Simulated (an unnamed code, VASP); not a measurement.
# SnS2 (Berndtite-2T) in two plane-wave programs

One calculation is typed for both programs; each brings its own data sets. How far apart do they land? The structure shown is the start of the unnamed-code relaxation below; VASP solves that cell, so the two are compared at the walk's first step.

Program: the unnamed code. Level of theory: plane waves, with VASP 6.6.1 beside it; PBE with D3(BJ). Results are calculated unless marked as measured.

### Step 1. The starting structure

Symmetry: P-3m1, No. 164, trigonal system. The conventional cell has a = 3.604 Å, b = 3.604 Å, c = 5.418 Å, α = 90.00°, β = 90.00°, γ = 120.00°. S has 3 Sn at 2.54 Å nearest. Nearest to Sn lie 6 S at 2.54 Å. Farther neighbours and most contacts between anions are not listed.

Coordinates:

```cif
data_structure
_symmetry_space_group_name_H-M 'P-3m1'
_symmetry_Int_Tables_number 164
_cell_length_a 3.6038
_cell_length_b 3.6038
_cell_length_c 5.4183
_cell_angle_alpha 90.000
_cell_angle_beta 90.000
_cell_angle_gamma 120.000
_cell_volume 60.94
loop_
_atom_site_label
_atom_site_type_symbol
_atom_site_symmetry_multiplicity
_atom_site_Wyckoff_symbol
_atom_site_fract_x
_atom_site_fract_y
_atom_site_fract_z
_atom_site_occupancy
S1 S 2 d 0.33333 0.66667 0.27026 1
Sn1 Sn 1 a 0.00000 0.00000 0.00000 1
```

### Step 2. The unnamed code: relaxation, PBE with D3(BJ)

The unnamed code runs on its PAW soft_1 files.

The two programs are compared at the cell with which this relaxation starts, whose forces are those of its first step.

Contents of input.yaml:

```yaml
crystal:
  lattice:
    - [3.6038475726, 0.0, 0.0]
    - [-1.8019237863, 3.1210235492, 0.0]
    - [0.0, 0.0, 5.4182511192]
  atoms:
    - { symbol: S, position: [0.3333333333, 0.6666666667, 0.270264181] }
    - { symbol: S, position: [0.6666666667, 0.3333333333, 0.729735819] }
    - { symbol: Sn, position: [0.0, 0.0, 0.0] }
kpoints:
  mp_grid: { grid: [12, 12, 8] }
hamiltonian:
  xc: pbe
  dispersion: d3bj
  pseudopotentials: { kind: paw, paw: { folder: soft_1 } }
scf:
  occupations: { method: gaussian, width: 0.02 }
output:
  forces: true
  stress: true
  eigenvalues: true
relax:
  adjacent_minimum: "off"
  f_tol: 0.001
  max_steps: 60
  cell: { stress_tol: 0.01, fix: [volume] }
```

Started as:

```bash
$ dft run input.yaml --threads 4 --pin off --max-ram 10240MiB --backend cpu --events-out ev --progress --plain --runs-dir out
```

Numbers of over 12 decimals in the logs are rounded to 6 here.

Output:

```text
Engine: dft, x86_64-unknown-linux-gnu
Pseudopotentials: kind: paw
Pseudopotential: S, paw, valence charge 6, recommended cutoff 420 eV (normal), soft_1/S.paw
Pseudopotential: Sn, paw, valence charge 14, recommended cutoff 420 eV (normal), soft_1/Sn.paw
Functional definition: PBE
  parameter kappa = 0.804
  parameter beta = 0.066725
  exchange = pbe_x(kappa = kappa, mu = beta*pi^2/3)
  correlation = pbe_c(beta = beta)
Crystal: 3 atoms, lattice volume = 60.943 Å³
Basis set: ecut = 420 eV, 1147 PW (Γ), exchange–correlation on 50×50×80 points (8 copies of the dense FFT grid, shifted against one another)
Bands: 17, of which v1, the nominal top of the filled ones, is band 13 counted from 1 (12 counted from 0)
Symmetry: 12 space group operations
Space group: P-3m1 (ITA 164), of the structure as read, at distance tolerance 3.9e-5 Å
k-points: 131 of 1152
Non-local potential: S, projectors of the file, l = 0: 2, l = 1: 2, l = 2: 1
Non-local potential: Sn, projectors of the file, l = 0: 2, l = 1: 2, l = 2: 2, l = 3: 1
PAW form: soft (Blöchl's): semilocal exchange-correlation on the pseudo side does not see the compensation charge
PAW one-centre angular grid: S, 110 points (default); XC on 64 Gauss nodes
PAW one-centre angular grid: Sn, 590 points (default); XC on 64 Gauss nodes
Initial density: superposition of atomic densities (chi_scale 0.1, normalization cell, long waves kept (reshape's long-wave potential 0.05 eV rms))
Initial wavefunctions: pseudopotential atomic-orbital guess
Functional: x = pbe(κ = 0.804, μ = 0.219515), c = pbe(β = 0.066725)
SCF iter   1: F=—  HF=-7830.611384 eV  |F-HF|=—  |Δ(HF+E_count)|=         —  Δρ=3.49e-2  dr2=8.63e-1  ethr=3.10e-3  ⟨swp⟩=7.1  Hψ=14006  notcnv=0
preconditioner: auto → Resta (q_TF=auto, 2.367 Å⁻¹)  ε∞=3.2  [insulator: Δε(μ)=1.074 eV  Ē_g=16.416 eV  σ=0.020 eV  W_gap=1.00  n_scr=22 (ndim 8)  ℏωp=24.3 eV  f_vac=0.000  D(μ)=0.00/eV (n_scr^D=0)  ε∞_Penn≈3.2]
SCF iter   2: F=—  HF=-7830.423306 eV  |F-HF|=—  |Δ(HF+E_count)|=   1.88e-1  Δρ=1.86e-2  dr2=2.08e-1  ethr=3.10e-3  ⟨swp⟩=2.0  Hψ=3787  notcnv=0
SCF iter   3: F=—  HF=-7830.388655 eV  |F-HF|=—  |Δ(HF+E_count)|=   3.47e-2  Δρ=3.66e-3  dr2=6.09e-3  ethr=8.01e-4  ⟨swp⟩=2.1  Hψ=3420  notcnv=0
SCF iter   4: F=—  HF=-7830.391090 eV  |F-HF|=—  |Δ(HF+E_count)|=   2.43e-3  Δρ=8.55e-4  dr2=4.87e-4  ethr=2.34e-5  ⟨swp⟩=2.0  Hψ=4460  notcnv=0
SCF iter   5: F=—  HF=-7830.391173 eV  |F-HF|=—  |Δ(HF+E_count)|=   8.37e-5  Δρ=2.72e-4  dr2=5.57e-5  ethr=1.87e-6  ⟨swp⟩=2.0  Hψ=4016  notcnv=0
SCF iter   6: F=—  HF=-7830.391264 eV  |F-HF|=—  |Δ(HF+E_count)|=   9.09e-5  Δρ=6.09e-5  dr2=3.62e-6  ethr=2.14e-7  ⟨swp⟩=2.0  Hψ=3295  notcnv=0
SCF iter   7: F=-7830.391265 eV  HF=-7830.391265 eV  |F-HF|=8.49e-8  |Δ(HF+E_count)|=   7.69e-7  Δρ=8.84e-6  dr2=7.40e-8  ethr=3.85e-10  ⟨swp⟩=5.6  Hψ=13636  notcnv=0
SCF 1 converged in 7 iterations: F = -7830.391265 eV  dr2 = 7.40e-8
  greatest PAW one-centre occupation: 0.993 electrons in one spin orbital (limit 2), on the Sn atom at site 2 (counted from 0), in its partial waves of l = 2
relax step   1: F+E_penalty+E_count = -7830.39126512 eV  Δ(F+E_penalty+E_count) = +0.000e0 eV  max|allowed force component| = 2.016e-1 eV/Å  Δτ_max = 0.0000 Å  P = +5.620 GPa  Ω = 60.943 Å³  fix = [volume]  reactions: volume +5.620 GPa  (7 SCF iters, dr2 threshold 1.00e-7 eV, accepted)
[...]
relax step   2: F+E_penalty+E_count = -7830.39204524 eV  Δ(F+E_penalty+E_count) = -7.801e-4 eV  max|allowed force component| = 1.989e-1 eV/Å  Δτ_max = 0.0347 Å  P = +3.990 GPa  Ω = 60.943 Å³  fix = [volume]  reactions: volume +3.990 GPa  (5 SCF iters, dr2 threshold 3.00e-7 eV, accepted)
[...]
relax step   3: F+E_penalty+E_count = -7830.39540295 eV  Δ(F+E_penalty+E_count) = -3.358e-3 eV  max|allowed force component| = 4.877e-3 eV/Å  Δτ_max = 0.0140 Å  P = +4.619 GPa  Ω = 60.943 Å³  fix = [volume]  reactions: volume +4.619 GPa  (5 SCF iters, dr2 threshold 3.00e-7 eV, accepted)
[...]
relax step   4: F+E_penalty+E_count = -7830.39540529 eV  Δ(F+E_penalty+E_count) = -2.340e-6 eV  max|allowed force component| = 2.948e-5 eV/Å  Δτ_max = 0.0003 Å  P = +4.633 GPa  Ω = 60.943 Å³  energy of the carried Pulay correction = +3.977e-18 eV  fix = [volume]  reactions: volume +4.633 GPa  (4 SCF iters, dr2 threshold 1.49e-9 eV, accepted)
[...]
relax step   5: F+E_penalty+E_count = -7830.39540302 eV  Δ(F+E_penalty+E_count) = +2.271e-6 eV  max|allowed force component| = 2.613e-5 eV/Å  Δτ_max = 0.0000 Å  P = +4.633 GPa  Ω = 60.943 Å³  fix = [volume]  reactions: volume +4.633 GPa  stress off target by 1.30e-3 GPa on what of the cell is left free  SCF on the basis re-selected at this cell (its energy is not comparable with the rows above)  (6 SCF iters)
basis re-selected at this cell: Δ(F+E_penalty+E_count) = +2.271e-6 eV, ΔP = +0.000 GPa vs the last step (what re-selecting the basis moved, of the pressure what is left beyond the Pulay correction that the steps carried, after the strain that the cell walked since its last selection, with what the two solves' SCF thresholds leave and, on support functions, any second-order correction that the steps lacked; it is no measure of the basis error at this ecutwfc). The dense FFT grid was sized anew with the basis: this SCF ran on 25×25×36 points, the steps before it on 25×25×40, so part of this shift can come from that change (see relax.cell in the input reference). [rest of the remark cut]
SCF converged after 6 iterations
Free energy (F): -7830.395403 eV
Harris-Foulkes:  -7830.395403 eV  (|F-HF|=1.82e-12)
Internal energy: -7830.395403 eV  (E = F + TS)
E sigma→0 (E₀):  -7830.395403 eV
Fermi energy:    9.072915 eV
--- Per-component energies (eV) ---
  E_band       = -80.063582
  E_kinetic    = 381.911599
  E_local      = -1491.599200  (includes V_loc(G=0)·N_el)
  E_nonlocal   = 214.917732
  E_hartree    = 703.606084
  E_xc         = -303.671924
  E_vxc        = -245.945184  (∫ρ·V_xc dr)
  E_paw        = -5589.229194  (= ΣΔE_a)
  E_vpaw       = -346.560990  (= ΣTr[D̂ρ^β])
  E_aug_tail   = 0.000297  (compensation charges beyond the density's cutoff)
  E_ewald      = -1745.226103
  E_disp       = -1.104694  (pairwise vdW)
  E_smearing   = -0.000000  (= −TS)
  E_closure    = 0.000000  (closes the sum)
  Σ components = -7830.395403   (vs F -7830.395403, Δ=0.00e0)
--- Forces (eV/Å), atoms counted from 1 ---
  atom   1  S      0.00000000    -0.00000000     0.00002613
  atom   2  S     -0.00000000     0.00000000    -0.00002613
  atom   3  Sn     0.00000000     0.00000000     0.00000000
  max |Σ_I F_I| component: 1.85e-17 eV/Å
--- Stress (GPa, compression-positive) ---
        4.633900       0.000000      -0.000000
        0.000000       4.633900      -0.000000
       -0.000000      -0.000000       4.631952
  P = ⅓ Tr σ = 4.6333 GPa (46.333 kbar)
--- Band table (eV; the first three rows and the last of 131) ---
  k-point 0: bands = [... 9 lower, 7.4750, 7.5427, 7.5427, 8.6198, 10.1175, 11.7204, 13.7183, 13.7183]
  k-point 1: bands = [... 9 lower, 7.3825, 7.6548, 7.6548, 8.1210, 10.4915, 11.7561, 13.6174, 13.6174]
  k-point 2: bands = [... 9 lower, 7.2937, 7.2937, 7.7923, 7.7923, 11.0619, 11.8396, 13.3922, 13.3922]
  k-point 130: bands = [... 9 lower, 3.5475, 4.0832, 8.1510, 8.1510, 11.5912, 13.3145, 13.3145, 14.9570]
--- Relaxed structure (4 steps of the walk, 4 accepted, 1 SCFs on fresh bases) ---
  F+E_penalty+E_count = -7830.39540302 eV   max|allowed force component| = 2.613e-5 eV/Å   (the final SCF, on the basis selected at the relaxed cell)
  cell:  # Å, volume = 60.9428 Å³
    - [3.617136, 0, -9.79921720217644e-19]
    - [-1.808568, 3.132532, 4.899608601088253e-19]
    - [-1.4732759503199118e-18, 0, 5.378514]
  atoms:
    - { symbol: S, position: [0.333333, 0.666667, 0.274026] }
    - { symbol: S, position: [0.666667, 0.333333, 0.725974] }
    - { symbol: Sn, position: [0, 0, 0] }
```

Elapsed: 28 s, on 4 threads of Intel Xeon at 2.50GHz (Skylake/Cascade Lake), shared host; peak memory 0.47 GiB.

Reading the cycles: dr2 is the Hartree energy of the density residual (eV), the measure of convergence; HF is the Harris–Foulkes estimate of the energy, which meets the free energy F at convergence.

### Step 3. VASP: single point, PBE with D3(BJ), start cell, pair 1

The same cell, functional, mesh and smearing now go to VASP, with its own data sets.

Lines of VASP's logs that name or quote its potential files are left out.

Contents of INCAR:

```
SYSTEM = SnS2
PREC = Accurate
ENCUT = 400
EDIFF = 1E-06
NELM = 120
ISMEAR = 0
SIGMA = 0.02
LREAL = .FALSE.
ALGO = Normal
GGA = PE
IVDW = 12
NBANDS = 19
LORBIT = 11
LWAVE = .FALSE.
LCHARG = .FALSE.
ISIF = 2
LASPH = .TRUE.
GGA_COMPAT = .FALSE.
EFERMI = MIDGAP
KPAR = 2
```

Contents of POSCAR:

```
SnS2
1.0
    3.6038480000      0.0000000000      0.0000000000
   -1.8019240000      3.1210240000      0.0000000000
    0.0000000000      0.0000000000      5.4182510000
S Sn
2 1
Direct
    0.3333332265      0.6666664531      0.2702641498
    0.6666666133      0.3333332265      0.7297358502
    0.0000000000      0.0000000000      0.0000000000
```

Contents of KPOINTS:

```
Automatic mesh
0
Gamma
12 12 8
0 0 0
```

PAW data sets: S and Sn_d (PBE family, release 64).

Started as:

```bash
$ mpirun -np 2 vasp_std
```

Output:

```text
[banner, memory and clock lines left out]
running    2 mpi-ranks, on    1 nodes
 distrk:  each k-point on    1 cores,    2 groups
 distr:  one band on    1 cores,    1 groups

 POSCAR found type information on POSCAR S Sn
 POSCAR found :  2 types and       3 ions
 LDA part: xc-table for (Slater+PW92), standard interpolation
 POSCAR, INCAR and KPOINTS ok, starting setup
 FFT: planning ... GRIDC
 FFT: planning ... GRID_SOFT
 FFT: planning ... GRID
 WAVECAR not read
 entering main loop
       N       E                     dE             d eps       ncg     rms          rms(c)
DAV:   1     0.190393291655E+03    0.19039E+03   -0.10957E+04  5143   0.144E+03
DAV:   2     0.726946984238E+01   -0.18312E+03   -0.17686E+03  5404   0.373E+02
DAV:   3    -0.127311682101E+02   -0.20001E+02   -0.19436E+02  6024   0.111E+02
DAV:   4    -0.134245641568E+02   -0.69340E+00   -0.69188E+00  6249   0.214E+01
DAV:   5    -0.134423491209E+02   -0.17785E-01   -0.17783E-01  7005   0.342E+00    0.974E+00
DAV:   6    -0.129786500339E+02    0.46370E+00   -0.93943E-01  7558   0.111E+01    0.691E+00
DAV:   7    -0.129510128700E+02    0.27637E-01   -0.31163E-01  6246   0.369E+00    0.209E+00
DAV:   8    -0.129498270992E+02    0.11858E-02   -0.30099E-02  6577   0.179E+00    0.713E-01
DAV:   9    -0.129501416855E+02   -0.31459E-03   -0.27951E-03  5627   0.386E-01    0.176E-01
DAV:  10    -0.129501267765E+02    0.14909E-04   -0.38950E-04  6659   0.155E-01    0.786E-02
DAV:  11    -0.129501711985E+02   -0.44422E-04   -0.57972E-05  5444   0.483E-02    0.133E-02
DAV:  12    -0.129501751191E+02   -0.39206E-05   -0.43443E-06  6276   0.149E-02    0.167E-02
DAV:  13    -0.129501762994E+02   -0.11803E-05   -0.24525E-06  4707   0.128E-02    0.360E-03
DAV:  14    -0.129501763169E+02   -0.17543E-07   -0.73981E-08  3302   0.226E-03
   1 F= -.14053700E+02 E0= -.14053700E+02  d E =0.000000E+00
```

Parts of OUTCAR (step 3):

```text
ion  position               nearest neighbor table
   1  0.333  0.667  0.270-   3 2.54   3 2.54   3 2.54
   2  0.667  0.333  0.730-   3 2.54   3 2.54   3 2.54
   3  0.000  0.000  0.000-   1 2.54   2 2.54   2 2.54   1 2.54   1 2.54   2 2.54

  LATTYP: Found a hexagonal cell.
 ALAT       =     3.6038480000
 C/A-ratio  =     1.5034626877

 Subroutine GETGRP returns: Found 12 space group operations
 (whereof 12 operations were pure point group operations)

The static configuration has the point symmetry D_3d.

 Found    131 irreducible k-points:

   k-points           NKPTS =    131   k-points in BZ     NKDIM =    131   number of bands    NBANDS=     19

   dimension x,y,z NGX =    24 NGY =   24 NGZ =   36
   dimension x,y,z NGXF=    48 NGYF=   48 NGZF=   72

   ENCUT  =  400.0 eV  29.40 Ry    5.42 a.u.   5.88  5.88  8.84*2*pi/ulx,y,z

   NELECT =      26.0000    total number of electrons

 k-points in reciprocal lattice and weights: Automatic mesh
   0.00000000  0.00000000  0.00000000       0.001
   0.08333333  0.00000000  0.00000000       0.005
   0.16666667  0.00000000  0.00000000       0.005
   0.25000000  0.00000000  0.00000000       0.005
   0.33333333  0.00000000  0.00000000       0.005
   0.41666667  0.00000000  0.00000000       0.005
   0.50000000  0.00000000  0.00000000       0.003
   0.08333333  0.08333333  0.00000000       0.005
   0.16666667  0.08333333  0.00000000       0.010
[...]
0.33333333  0.25000000  0.50000000       0.010
   0.33333333  0.33333333  0.50000000       0.002

 average (electrostatic) potential at core
       1 -84.5173       2 -84.5173       3-100.4827

 E-fermi :   6.9773

 k-point     1 :       0.0000    0.0000    0.0000
  band No.  band energies     occupation
    ...
      9       5.3789      2.00000
     10       5.3789      2.00000
     11       5.4957      2.00000
     12       5.4957      2.00000
     13       6.4710      2.00000
     14       8.1554      0.00000
     15       9.6601      0.00000
     16      11.6552      0.00000
     17      11.6552      0.00000
     18      15.3683      0.00000
    ...

 k-point     2 :       0.0833    0.0000    0.0000
  band No.  band energies     occupation
    ...
      9       4.5261      2.00000
     10       4.9625      2.00000
     11       5.2795      2.00000
     12       5.7750      2.00000
     13       6.4858      2.00000
     14       8.6573      0.00000
     15      10.0692      0.00000
     16      11.4083      0.00000
     17      11.7783      0.00000
     18      14.9784      0.00000
    ...

 k-point     3 :       0.1667    0.0000    0.0000
  band No.  band energies     occupation
    ...
      9       3.2689      2.00000
     10       4.4413      2.00000
     11       4.5072      2.00000
     12       5.9366      2.00000
     13       6.3666      2.00000
     14       9.1760      0.00000
     15      10.5826      0.00000
     16      11.5779      0.00000
     17      12.0250      0.00000
     18      13.8686      0.00000
    ...

 Edisp (eV)   -1.10352

  Total       2.07850     2.07850     2.07837    -0.00000    -0.00000     0.00000
  in kB      54.64330    54.64330    54.64013    -0.00000    -0.00000     0.00000
  external pressure =       54.64 kB  Pullay stress =        0.00 kB

  energy-cutoff  :      400.00
  volume of cell :       60.94
      direct lattice vectors                 reciprocal lattice vectors
     3.603848000  0.000000000  0.000000000     0.277481181  0.160203831  0.000000000
    -1.801924000  3.121024000  0.000000000     0.000000000  0.320407661  0.000000000
     0.000000000  0.000000000  5.418251000     0.000000000  0.000000000  0.184561402

 POSITION                                       TOTAL-FORCE (eV/Angst)
 -----------------------------------------------------------------------------------
     -0.00000      2.08068      1.46436         0.000000     -0.000000      0.193257
      1.80192      1.04034      3.95389        -0.000000      0.000000     -0.193257
      0.00000      0.00000      0.00000         0.000000      0.000000      0.000000
 -----------------------------------------------------------------------------------
    total drift:                               -0.000000      0.000502     -0.000000

  FREE ENERGIE OF THE ION-ELECTRON SYSTEM (eV)
  ---------------------------------------------------
  free  energy   TOTEN  =       -14.0537002906 eV

  energy  without entropy=      -14.0537002906  energy(sigma->0) =      -14.05370029

 total charge
# of ion       s       p       d       tot
------------------------------------------
    1        1.369   2.352   0.000   3.722
    2        1.369   2.352   0.000   3.722
    3        1.023   1.086  10.165  12.273
--------------------------------------------------
tot          3.762   5.791  10.165  19.717

[... 3 further parts left out ...]
```

The run ends at a pressure of 5.46 GPa, with forces up to 0.19 eV/Å.

### Step 4. Comparison

Known differences besides the potentials themselves: the cutoff is 420 eV in the unnamed code and 400 eV in VASP. Total energies have different zeros and are not compared.

Forces (eV/Å; atoms numbered as in POSCAR):

```
atom       unnamed x, y, z          VASP x, y, z
  S1   0.000, 0.000, 0.202   0.000, 0.000, 0.193
  S2  0.000, 0.000, -0.202  0.000, 0.000, -0.193
 Sn3   0.000, 0.000, 0.000   0.000, 0.000, 0.000
```

The forces differ by 3.9 meV/Å r.m.s., which is 4.3 % of the r.m.s. force of 0.091 eV/Å (both taken over all components).

### Step 5. The unnamed code: relaxation, PBE with D3(BJ)

The two programs are compared at the cell with which this relaxation starts, whose forces are those of its first step. The cell compared in this pair holds 62.30 Å³, against 60.94 Å³ for the pair before.

The structure compared here is the start of the unnamed-code relaxation; VASP solves that cell, so the two are compared at the walk's first step.

input.yaml, the sections that differ from step 2:

```yaml
crystal:
  lattice:
    - [3.6161465492, 0.0, 0.0]
    - [-1.8080732746, 3.1316747754, 0.0]
    - [0.0, 0.0, 5.5010454102]
  atoms:
    - { symbol: S, position: [0.3333333333, 0.6666666667, 0.2664311972] }
    - { symbol: S, position: [0.6666666667, 0.3333333333, 0.7335688028] }
    - { symbol: Sn, position: [0.0, 0.0, 0.0] }
# kpoints, hamiltonian, scf, output, relax: as in step 2
```

Started as:

```bash
$ dft run input.yaml --threads 4 --pin off --max-ram 10240MiB --backend cpu --events-out ev --progress --plain --runs-dir out
```

Output:

```text
[...]
Crystal: 3 atoms, lattice volume = 62.297 Å³
Basis set: ecut = 420 eV, 1195 PW (Γ), exchange–correlation on 50×50×80 points (8 copies of the dense FFT grid, shifted against one another)
Bands: 17, of which v1, the nominal top of the filled ones, is band 13 counted from 1 (12 counted from 0)
Symmetry: 12 space group operations
[...]
k-points: 131 of 1152
[...]
--- Relaxed structure (4 steps of the walk, 4 accepted, 1 SCFs on fresh bases) ---
[...]
cell:  # Å, volume = 62.2971 Å³
    - [3.630347, 0, -1.8134021622936125e-18]
    - [-1.815174, 3.143973, 9.06701081146808e-19]
    - [-2.758629249680781e-18, 0, 5.458093]
  atoms:
    - { symbol: S, position: [0.333333, 0.666667, 0.270264] }
    - { symbol: S, position: [0.666667, 0.333333, 0.729736] }
    - { symbol: Sn, position: [0, 0, 4.2045910589050215e-19] }
[key lines of the parts left out:]
SCF converged after 6 iterations
Free energy (F): -7830.428888 eV
Fermi energy:    8.697577 eV
P = ⅓ Tr σ = 3.3281 GPa (33.281 kbar)
```

It took 27 s on 4 threads of Intel Xeon at 2.50GHz (Skylake/Cascade Lake), shared host; peak memory 0.47 GiB.

(Continued in part 2 of 2.)

[Lines on the potential files, build, host, timing and source positions are cut from VASP's logs without a mark.]

[Logs are printed without paths, hosts, clocks, repeated set-up lines and the standing remarks that a program may print on its own settings, such as how far it seeks lower states.]

[Hosts, paths, dates, database ids (printed as entryN), source tags and the programs' standing remarks are cut or masked in the printed files.]

[VASP runs that did not converge can be left out without a line of their own.]
